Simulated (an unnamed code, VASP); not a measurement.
## BeSe: VASP beside the unnamed code

Aim: how closely do two programs agree when they are given the same cell, functional and k mesh?

Method: plane waves, with VASP 6.6.1 beside it; relaxation of cell and atoms at LDA and band structure at HSE06, spin-orbit coupling, in the unnamed code.

The database entry behind the starting cell differs from later determinations by our own check (about 1.3 % short), so it need not match the best structure at ambient conditions.

**1. The structure**

Symmetry: F-43m, No. 216, cubic system. Conventional cell: a = 5.070 Å, b = 5.070 Å, c = 5.070 Å, α = 90.00°, β = 90.00°, γ = 90.00°. Se has 4 Be at 2.20 Å nearest. Be has 4 Se at 2.20 Å nearest. Farther neighbours and most contacts between anions are not listed.

Structure file:

```xyz
2
Lattice="0.0000 2.5350 2.5350 2.5350 0.0000 2.5350 2.5350 2.5350 0.0000" Properties=species:S:1:pos:R:3 pbc="T T T"
Se    3.8025    3.8025    3.8025
Be    0.0000    0.0000    0.0000
```

**2. VASP: relaxation of cell and atoms, LDA**

The relaxed volume is the usual yardstick between codes: its relative difference is about their pressure difference at one cell divided by the bulk modulus.

Lines of VASP's logs that name or quote its potential files are left out.

INCAR

```
SYSTEM = BeSe
PREC = Accurate
ENCUT = 450
EDIFF = 1E-06
NELM = 100
ISMEAR = 0
SIGMA = 0.03
LREAL = .FALSE.
ALGO = Normal
GGA = CA
NBANDS = 10
LORBIT = 11
LWAVE = .FALSE.
LCHARG = .FALSE.
KPAR = 4
IBRION = 2
NSW = 50
ISIF = 3
EDIFFG = -0.006
```

POSCAR

```
BeSe
1.0
    0.0000000000      2.5350000000      2.5350000000
    2.5350000000      0.0000000000      2.5350000000
    2.5350000000      2.5350000000      0.0000000000
Se Be
1 1
Direct
    0.7500000000      0.7500000000      0.7500000000
    0.0000000000      0.0000000000      0.0000000000
```

KPOINTS

```
Automatic mesh
0
Gamma
8 8 8
0 0 0
```

PAW data sets: Se and Be (LDA family, release 64).

Command:

```sh
> mpirun -np 4 vasp_std
```

Numbers of over 12 decimals in the logs are rounded to 6 here.

What it wrote:

```text
[banner, memory and clock lines left out]
running    4 mpi-ranks, on    1 nodes
 distrk:  each k-point on    1 cores,    4 groups
 distr:  one band on    1 cores,    1 groups

 POSCAR found type information on POSCAR SeBe
 POSCAR found :  2 types and       2 ions
 LDA part: xc-table for (Slater(with rela. corr.)+CA(PZ))
 , standard interpolation
 POSCAR, INCAR and KPOINTS ok, starting setup
 FFT: planning ... GRIDC
 FFT: planning ... GRID_SOFT
 FFT: planning ... GRID
 WAVECAR not read
 entering main loop
       N       E                     dE             d eps       ncg     rms          rms(c)
DAV:   1     0.190981875974E+02    0.19098E+02   -0.35184E+03   580   0.608E+02
DAV:   2    -0.927559242966E+01   -0.28374E+02   -0.27066E+02   830   0.102E+02
DAV:   3    -0.102167113807E+02   -0.94112E+00   -0.94030E+00   702   0.207E+01
DAV:   4    -0.102202190326E+02   -0.35077E-02   -0.35074E-02   728   0.143E+00
DAV:   5    -0.102202301227E+02   -0.11090E-04   -0.11090E-04   684   0.749E-02    0.373E+00
DAV:   6    -0.100715237077E+02    0.14871E+00   -0.82784E-02   656   0.143E+00    0.225E+00
DAV:   7    -0.100087064671E+02    0.62817E-01   -0.13456E-01   664   0.184E+00    0.258E-01
DAV:   8    -0.100088434725E+02   -0.13701E-03   -0.27453E-03   668   0.349E-01    0.186E-02
DAV:   9    -0.100088442558E+02   -0.78327E-06   -0.21643E-05   716   0.336E-02    0.187E-02
DAV:  10    -0.100088453472E+02   -0.10914E-05   -0.31847E-06   674   0.897E-03    0.277E-03
DAV:  11    -0.100088454175E+02   -0.70243E-07   -0.62919E-07   390   0.378E-03
   1 F= -.10008845E+02 E0= -.10008845E+02  d E =-.100088E+02
 curvature:   0.00 expect dE= 0.000E+00 dE for cont linesearch  0.000E+00
 trial: gam= 0.00000 g(F)=  0.505E-47 g(S)=  0.229E-02 ort = 0.000E+00 (trialstep = 0.100E+01)
 search vector abs. value=  0.229E-02
 bond charge predicted
       N       E                     dE             d eps       ncg     rms          rms(c)
DAV:   1    -0.100138362836E+02   -0.49909E-02   -0.77712E-02   608   0.142E+00    0.351E-01
DAV:   2    -0.100102801815E+02    0.35561E-02   -0.77573E-03   618   0.413E-01    0.130E-01
DAV:   3    -0.100097194958E+02    0.56069E-03   -0.25147E-03   642   0.236E-01    0.672E-02
DAV:   4    -0.100096878631E+02    0.31633E-04   -0.54302E-05   628   0.433E-02    0.386E-02
DAV:   5    -0.100096772424E+02    0.10621E-04   -0.15102E-05   676   0.223E-02    0.126E-02
DAV:   6    -0.100096771724E+02    0.70076E-07   -0.22303E-07   354   0.340E-03
   2 F= -.10009677E+02 E0= -.10009677E+02  d E =-.831755E-03
 trial-energy change:   -0.000832  1 .order   -0.000824   -0.002288    0.000640
 step:   0.7841(harm=  0.7814)  dis= 0.00000  next Energy=   -10.009746 (dE=-0.901E-03)
 bond charge predicted
       N       E                     dE             d eps       ncg     rms          rms(c)
DAV:   1    -0.100099334333E+02   -0.25619E-03   -0.35745E-03   606   0.306E-01    0.763E-02
DAV:   2    -0.100097679583E+02    0.16547E-03   -0.35837E-04   606   0.884E-02    0.280E-02
DAV:   3    -0.100097417372E+02    0.26221E-04   -0.11698E-04   638   0.508E-02    0.151E-02
DAV:   4    -0.100097402673E+02    0.14699E-05   -0.25127E-06   592   0.933E-03    0.862E-03
DAV:   5    -0.100097397599E+02    0.50741E-06   -0.69898E-07   318   0.489E-03
   3 F= -.10009740E+02 E0= -.10009740E+02  d E =-.894342E-03
 curvature:  -0.39 expect dE=-0.111E-06 dE for cont linesearch -0.111E-06
 trial: gam=-0.01104 g(F)=  0.339E-47 g(S)=  0.285E-06 ort = 0.256E-04 (trialstep = 0.957E+00)
 search vector abs. value=  0.136E-09
 reached required accuracy - stopping structural energy minimisation
```

From OUTCAR (step 2):

```text
ion  position               nearest neighbor table
   1  0.750  0.750  0.750-   2 2.20   2 2.20   2 2.20   2 2.20
   2  0.000  0.000  0.000-   1 2.20   1 2.20   1 2.20   1 2.20

  LATTYP: Found a face centered cubic cell.
 ALAT       =     5.0700000000

 Subroutine GETGRP returns: Found 24 space group operations
 (whereof 24 operations were pure point group operations)

The static configuration has the point symmetry T_d .

 Found     29 irreducible k-points:

   k-points           NKPTS =     29   k-points in BZ     NKDIM =     29   number of bands    NBANDS=     10

   dimension x,y,z NGX =    28 NGY =   28 NGZ =   28
   dimension x,y,z NGXF=    56 NGYF=   56 NGZF=   56

   ENCUT  =  450.0 eV  33.07 Ry    5.75 a.u.   6.20  6.20  6.20*2*pi/ulx,y,z

   NELECT =       8.0000    total number of electrons

 k-points in reciprocal lattice and weights: Automatic mesh
   0.00000000  0.00000000  0.00000000       0.002
   0.12500000  0.00000000  0.00000000       0.016
   0.25000000  0.00000000  0.00000000       0.016
   0.37500000  0.00000000  0.00000000       0.016
   0.50000000  0.00000000  0.00000000       0.008
   0.12500000  0.12500000  0.00000000       0.012
   0.25000000  0.12500000  0.00000000       0.047
   0.37500000  0.12500000  0.00000000       0.047
   0.50000000  0.12500000  0.00000000       0.047
[...]
-0.37500000  0.50000000  0.12500000       0.023
  -0.25000000  0.50000000  0.25000000       0.012

 average (electrostatic) potential at core
       1 -59.8838       2 -32.7923

 E-fermi :   3.8600

 k-point     1 :       0.0000    0.0000    0.0000
  band No.  band energies     occupation
      1     -10.3875      2.00000
      2       3.6459      2.00000
      3       3.6459      2.00000
      4       3.6459      2.00000
      5       8.0865      0.00000
      6       8.5807      0.00000
      7       8.5807      0.00000
      8       8.5807      0.00000
      9      15.6813      0.00000
    ...

 k-point     2 :       0.1250    0.0000    0.0000
  band No.  band energies     occupation
      1     -10.2266      2.00000
      2       2.2773      2.00000
      3       3.4211      2.00000
      4       3.4211      2.00000
      5       8.2018      0.00000
      6       8.9458      0.00000
      7       8.9458      0.00000
      8       9.8677      0.00000
      9      15.2734      0.00000
    ...

 k-point     3 :       0.2500    0.0000    0.0000
  band No.  band energies     occupation
      1      -9.7872      2.00000
      2       0.1060      2.00000
      3       2.9844      2.00000
      4       2.9844      2.00000
      5       8.1338      0.00000
      6       9.5058      0.00000
      7       9.5058      0.00000
      8      12.0770      0.00000
      9      14.9364      0.00000
    ...

  Total        0.0019860      0.0019860      0.0019860      0.0000000      0.0000000      0.0000000
  in kB        0.0966810      0.0966810      0.0966810      0.0000000      0.0000000      0.0000000
  external PRESSURE =       0.0966810 kB  Pullay stress =       0.0000000 kB

  energy-cutoff  :      450.00
  volume of cell :       32.91
      direct lattice vectors                 reciprocal lattice vectors
    -0.000000000  2.543525462  2.543525462    -0.196577549  0.196577549  0.196577549
     2.543525462  0.000000000  2.543525462     0.196577549 -0.196577549  0.196577549
     2.543525462  2.543525462  0.000000000     0.196577549  0.196577549 -0.196577549

 POSITION                                       TOTAL-FORCE (eV/Angst)
 -----------------------------------------------------------------------------------
      3.81529      3.81529      3.81529        -0.000000     -0.000000     -0.000000
      0.00000      0.00000      0.00000         0.000000      0.000000      0.000000
 -----------------------------------------------------------------------------------
    total drift:                                0.000000      0.000000      0.000000

  FREE ENERGIE OF THE ION-ELECTRON SYSTEM (eV)
  ---------------------------------------------------
  free  energy   TOTEN  =       -10.0097397599 eV

  energy  without entropy=      -10.0097397599  energy(sigma->0) =      -10.00973976

 reached required accuracy - stopping structural energy minimisation

 total charge
# of ion       s       p       d       tot
------------------------------------------
    1        1.428   2.542   0.034   4.003
    2        0.383   0.640   0.000   1.024
--------------------------------------------------
tot          1.811   3.182   0.034   5.027

[... 3 further parts left out ...]
```

**3. The unnamed code: relaxation of cell and atoms, LDA**

The unnamed code runs on its default PAW (the set named soft_2) files.

The same cell, functional (in two slightly different forms), mesh and smearing now go to the unnamed code, which takes its cutoff from its data sets.

input.yaml

```yaml
crystal:
  lattice:
    - [0.0, 2.535, 2.535]
    - [2.535, 0.0, 2.535]
    - [2.535, 2.535, 0.0]
  atoms:
    - { symbol: Se, position: [0.75, 0.75, 0.75] }
    - { symbol: Be, position: [0.0, 0.0, 0.0] }
hamiltonian:
  xc: lda
  pseudopotentials: { kind: paw }
kpoints:
  mp_grid: { grid: [8, 8, 8] }
scf:
  occupations: { method: gaussian, width: 0.03 }
relax:
  f_tol: 0.01
  max_steps: 60
  cell: { stress_tol: 0.05 }
output:
  forces: true
  stress: true
```

Command:

```sh
> dft run input.yaml --threads 4 --pin off --max-ram 9216MiB --backend cpu --events-out ev --progress --plain --runs-dir out
```

What it wrote:

```text
Engine: dft, aarch64-unknown-linux-gnu
Pseudopotentials: kind: paw
Pseudopotential: Se, paw, valence charge 16, recommended cutoff 420 eV (normal), Se.paw
Pseudopotential: Be, paw, valence charge 2, recommended cutoff 420 eV (normal), Be.paw
Functional definition: SPW92
  exchange = slater_x
  correlation = pw_c
Crystal: 2 atoms, lattice volume = 32.581 Å³
Basis set: ecut = 420 eV, 609 PW (Γ)
Bands: 13, of which v1, the nominal top of the filled ones, is band 9 counted from 1 (8 counted from 0)
Symmetry: 24 space group operations
Space group: F-43m (ITA 216), of the structure as read, at distance tolerance 3.2e-5 Å
k-points: 29 of 512 (time reversal used)
Non-local potential: Se, projectors of the file, l = 0: 2, l = 1: 2, l = 2: 3, l = 3: 1
Non-local potential: Be, projectors of the file, l = 0: 2, l = 1: 2, l = 2: 1
PAW form: soft (Blöchl's): semilocal exchange-correlation on the pseudo side does not see the compensation charge
PAW frozen core: Se, regenerated for the run's functional, and the local potential with it (the file was generated under x = pbe(κ = 0.804, μ = 0.219515), c = pbe(β = 0.066725))
PAW frozen core: Be, regenerated for the run's functional, and the local potential with it (the file was generated under x = pbe(κ = 0.804, μ = 0.219515), c = pbe(β = 0.066725))
PAW one-centre angular grid: Se, 590 points (default); XC on 64 Gauss nodes
PAW one-centre angular grid: Be, 110 points (default); XC on 64 Gauss nodes
Initial density: superposition of atomic densities (neutral atoms: chi_scale 0, normalization atom), corrected by the library's trained network
Initial wavefunctions: pseudopotential atomic-orbital guess
Functional: x = slater, c = lda
SCF iter   1: F=—  HF=-5473.136782 eV  |F-HF|=—  |Δ(HF+E_count)|=         —  Δρ=4.64e-3  dr2=3.87e-3  ethr=1.77e-3  ⟨swp⟩=6.2  Hψ=2336  notcnv=0
preconditioner: auto → none  [insulator: Δε(μ)=2.408 eV  Ē_g=12.354 eV  σ=0.030 eV  W_gap=1.00  n_scr=8 (ndim 8)  ℏωp=18.4 eV  f_vac=0.008  D(μ)=0.00/eV (n_scr^D=0)  ε∞_Penn≈3.2]
SCF iter   2: F=—  HF=-5473.135746 eV  |F-HF|=—  |Δ(HF+E_count)|=   1.04e-3  Δρ=1.77e-3  dr2=4.54e-4  ethr=2.15e-5  ⟨swp⟩=2.2  Hψ=739  notcnv=0
SCF iter   3: F=—  HF=-5473.135675 eV  |F-HF|=—  |Δ(HF+E_count)|=   7.13e-5  Δρ=7.32e-4  dr2=8.31e-5  ethr=2.52e-6  ⟨swp⟩=2.0  Hψ=630  notcnv=0
SCF iter   4: F=—  HF=-5473.135655 eV  |F-HF|=—  |Δ(HF+E_count)|=   2.01e-5  Δρ=1.48e-4  dr2=3.04e-6  ethr=4.62e-7  ⟨swp⟩=2.9  Hψ=644  notcnv=0
iter 5 did not close the SCF: its close was put off for the readings that it lacked (scf_convergence_deferred on its scf_iter line)
SCF iter   5: F=-5473.135655 eV  HF=-5473.135655 eV  |F-HF|=1.28e-8  |Δ(HF+E_count)|=   1.55e-8  Δρ=7.56e-6  dr2=1.78e-8  ethr=1.69e-8  ⟨swp⟩=1.0  Hψ=382  notcnv=0
SCF iter   6: F=-5473.135655 eV  HF=-5473.135655 eV  |F-HF|=2.56e-10  |Δ(HF+E_count)|=   3.85e-9  Δρ=1.44e-6  dr2=3.73e-10  ethr=9.92e-11  ⟨swp⟩=1.9  Hψ=1229  notcnv=0
SCF 1 converged in 6 iterations: F = -5473.135655 eV  dr2 = 3.73e-10
  greatest PAW one-centre occupation: 1.000 electrons in one spin orbital (limit 2), on the Se atom at site 0 (counted from 0), in its partial waves of l = 2
relax step   1: F+E_penalty+E_count = -5473.13565492 eV  Δ(F+E_penalty+E_count) = +0.000e0 eV  max|allowed force component| = 1.509e-16 eV/Å  Δτ_max = 0.0000 Å  P = +0.582 GPa  Ω = 32.581 Å³  (6 SCF iters, dr2 threshold 1.00e-7 eV, accepted)
[...]
relax step   2: F+E_penalty+E_count = -5473.13600842 eV  Δ(F+E_penalty+E_count) = -3.535e-4 eV  max|allowed force component| = 9.425e-17 eV/Å  Δτ_max = 0.0000 Å  P = +0.136 GPa  Ω = 32.752 Å³  energy of the carried Pulay correction = -2.742e-5 eV  (3 SCF iters, dr2 threshold 2.00e-7 eV, accepted)
[...]
relax step   3: F+E_penalty+E_count = -5473.13602240 eV  Δ(F+E_penalty+E_count) = -1.398e-5 eV  max|allowed force component| = 8.066e-17 eV/Å  Δτ_max = 0.0000 Å  P = +0.001 GPa  Ω = 32.804 Å³  energy of the carried Pulay correction = -3.583e-5 eV  (3 SCF iters, dr2 threshold 4.64e-8 eV, accepted)
[...]
relax step   4: F+E_penalty+E_count = -5473.13605498 eV  Δ(F+E_penalty+E_count) = -3.258e-5 eV  max|allowed force component| = 6.997e-17 eV/Å  Δτ_max = 0.0000 Å  P = +0.001 GPa  Ω = 32.804 Å³  stress off target by 1.18e-3 GPa  SCF on the basis re-selected at this cell (its energy is not comparable with the rows above)  (4 SCF iters)
basis re-selected at this cell: Δ(F+E_penalty+E_count) = -3.258e-5 eV, ΔP = +0.000 GPa vs the last step (what re-selecting the basis moved, of the pressure what is left beyond the Pulay correction that the steps carried, after the strain that the cell walked since its last selection, with what the two solves' SCF thresholds leave and, on support functions, any second-order correction that the steps lacked; it is no measure of the basis error at this ecutwfc). The dense FFT grid was sized anew with the basis: this SCF ran on 25×25×25 points, the steps before it on 24×24×24, so part of this shift can come from that change (see relax.cell in the input reference). [rest of the remark cut]
SCF converged after 4 iterations
Free energy (F): -5473.136055 eV
Harris-Foulkes:  -5473.136055 eV  (|F-HF|=5.46e-12)
Internal energy: -5473.136055 eV  (E = F + TS)
E sigma→0 (E₀):  -5473.136055 eV
Fermi energy:    8.417549 eV
--- Per-component energies (eV) ---
  E_band       = -382.552519
  E_kinetic    = 141.066643
  E_local      = -2497.012815  (includes V_loc(G=0)·N_el)
  E_nonlocal   = -585.185624
  E_hartree    = 1232.888515
  E_xc         = -123.937639
  E_vxc        = -120.328275  (∫ρ·V_xc dr)
  E_paw        = -1881.499921  (= ΣΔE_a)
  E_vpaw       = 213.131077  (= ΣTr[D̂ρ^β])
  E_aug_tail   = -0.000583  (compensation charges beyond the density's cutoff)
  E_ewald      = -1761.702279
  E_core_change = 2.247649  (= ΣΔE_core)
  E_smearing   = -0.000000  (= −TS)
  E_closure    = -0.000000  (closes the sum)
  Σ components = -5473.136055   (vs F -5473.136055, Δ=0.00e0)
--- Forces (eV/Å), atoms counted from 1 ---
  atom   1  Se     0.00000000     0.00000000     0.00000000
  atom   2  Be     0.00000000     0.00000000     0.00000000
  max |Σ_I F_I| component: 1.56e-16 eV/Å
--- Stress (GPa, compression-positive) ---
        0.001179       0.000000      -0.000000
       -0.000000       0.001179       0.000000
        0.000000       0.000000       0.001179
  P = ⅓ Tr σ = 0.0012 GPa (0.012 kbar)
--- Relaxed structure (3 steps of the walk, 3 accepted, 1 SCFs on fresh bases) ---
  F+E_penalty+E_count = -5473.13605498 eV   max|allowed force component| = 6.997e-17 eV/Å   (the final SCF, on the basis selected at the relaxed cell)
  cell:  # Å, volume = 32.8041 Å³
    - [0, 2.540774, 2.540774]
    - [2.540774, 0, 2.540774]
    - [2.540774, 2.540774, 0]
  atoms:
    - { symbol: Se, position: [0.75, 0.75, 0.75] }
    - { symbol: Be, position: [0, 0, 0] }
```

The job ended after 1.4 s (4 threads of Arm Neoverse V1, shared host; peak memory 0.3 GiB; 4.4 s of CPU time).

**4. Side by side**

Known differences besides the PAW data sets themselves: the two LDA forms differ slightly; both relaxations stop at a tolerance, which leaves soft axes loose, and VASP keeps its plane-wave basis; the data sets hold 18 valence electrons in the unnamed code (default PAW (the set named soft_2) files) and 8 in VASP; the cutoff is 420 eV in the unnamed code and 450 eV in VASP; the unnamed code makes its cores anew for this functional, VASP keeps those of its LDA data sets; the unnamed code adds a Pulay correction to the stress that steers its cell, VASP none. Total energies have different zeros and are not compared.

The two programs side by side:

```csv
quantity,unnamed code,VASP,difference
volume (Å³),32.80,32.91,-0.32 %
"edge a after relaxation, in the typed setting (Å)",3.593,3.597,-0.11 %
```

The walks stopped with 0.00 GPa left in the unnamed code and 0.01 GPa in VASP; each walk ends within a tolerance, so the volume difference is uncertain by about these residues over the bulk modulus, most in soft cells.

**5. The unnamed code: band structure, HSE06, spin-orbit coupling**

The same path points are solved in both programs, so levels can be compared one by one.

input.yaml

```yaml
crystal:
  lattice:
    - [0.0, 2.535, 2.535]
    - [2.535, 0.0, 2.535]
    - [2.535, 2.535, 0.0]
  atoms:
    - { symbol: Se, position: [0.75, 0.75, 0.75] }
    - { symbol: Be, position: [0.0, 0.0, 0.0] }
hamiltonian:
  xc: { exchange: pbe, correlation: pbe, exx: { coeff: 0.25, omega: 0.2 } }
  pseudopotentials: { kind: paw_fr }
magnetization:
  noncollinear: true
  spin_orbit: true
kpoints:
  mp_grid: { grid: [5, 5, 5] }
  band_path:
    path:
      - [0.0, 0.0, 0.0]
      - [0.5, 0.0, 0.5]
      - [0.5, 0.22222, 0.72222]
      - [0.40278, 0.34722, 0.75]
      - [0.125, 0.125, 0.25]
      - [0.27778, 0.27778, 0.27778]
      - [0.55556, 0.38889, 0.55556]
      - [0.58333, 0.25, 0.66667]
      - [0.5, 0.30556, 0.69444]
      - [0.48611, 0.48611, 0.52778]
      - [0.625, 0.25, 0.625]
      - [0.5, 0.0, 0.5]
    npoints: 1
scf:
  occupations: { method: gaussian, width: 0.03 }
  n_extra_bands: 14
output:
  forces: true
  stress: true
  eigenvalues: true
```

What it wrote:

```text
[...]
k-point 0: bands = [... 14 lower, 7.1340, 7.1340, 7.1340, 7.1340, 12.8116, 12.8116, 13.0524, 13.0524, ... 10 higher]
  k-point 1: bands = [... 14 lower, 6.3216, 6.3216, 6.6006, 6.6008, 12.7187, 12.7187, 13.8450, 13.8450, ... 10 higher]
  k-point 2: bands = [... 14 lower, 5.6980, 5.6980, 5.9651, 5.9652, 12.5434, 12.5434, 14.0969, 14.0969, ... 10 higher]
  k-point 9: bands = [... 14 lower, 2.8558, 2.9514, 3.9778, 4.0322, 13.5165, 13.5514, 14.5838, 14.5995, ... 10 higher]
[key lines of the parts left out:]
Magnetization: |M| = 0.0000 μB,  M = (+0.0000, +0.0000, +0.0000) μB
Free energy (F): -5564.390026 eV
Fermi energy:    8.888206 eV
P = ⅓ Tr σ = 4.1172 GPa (41.172 kbar)
```

The job ended after 98 s (4 threads; peak memory 0.99 GiB; 6 min of CPU time).

[end of part 1 of 2]

[Lines on the potential files, build, host, timing and source positions are cut from VASP's logs without a mark.]

[Logs are printed without paths, hosts, clocks, repeated set-up lines and the standing remarks that a program may print on its own settings, such as how far it seeks lower states.]

[Hosts, paths, dates, database ids (printed as entryN), source tags and the programs' standing remarks are cut or masked in the printed files.]
